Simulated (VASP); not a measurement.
Input:

```
HgS
1.0
    0.00000     2.96302     2.96302
    2.96302     0.00000     2.96302
    2.96302     2.96302     0.00000
Hg S
1 1
Direct
  0.00000   0.00000   0.00000
  0.25000   0.25000   0.25000
```

The numbers are results of PBE GGA with D3 dispersion (Becke-Johnson damping), VASP's PBE PAW potentials (set 64) (plane waves; VASP), not measurements. Run with 520 eV cut-off, 11×11×11 Γ-centred mesh, first-order Methfessel-Paxton smearing of 0.10 eV, potentials Hg S.

Question: Give the energy at these volumes per atom, relative to the lowest: 24.45, 25.23, 26.01, 26.79, 27.57 Å³.

Answer: 18.7, 4.4, 0.0, 3.8, 14.5 meV/atom. A third-order Birch-Murnaghan fit gives B0 = 56.2 GPa and B0′ = 5.0.

Measured: a 5.841 Å at 295 K (computed value off by +1.5 %), as given by Cardona et al., (2009), arXiv:0908.2634. The calculation is for a static lattice, while the measured a holds thermal and zero-point effects, which are part of the difference.

The compound is HgS in the zinc blende structure, metacinnabar; cinnabar is the stable form. It was relaxed first.
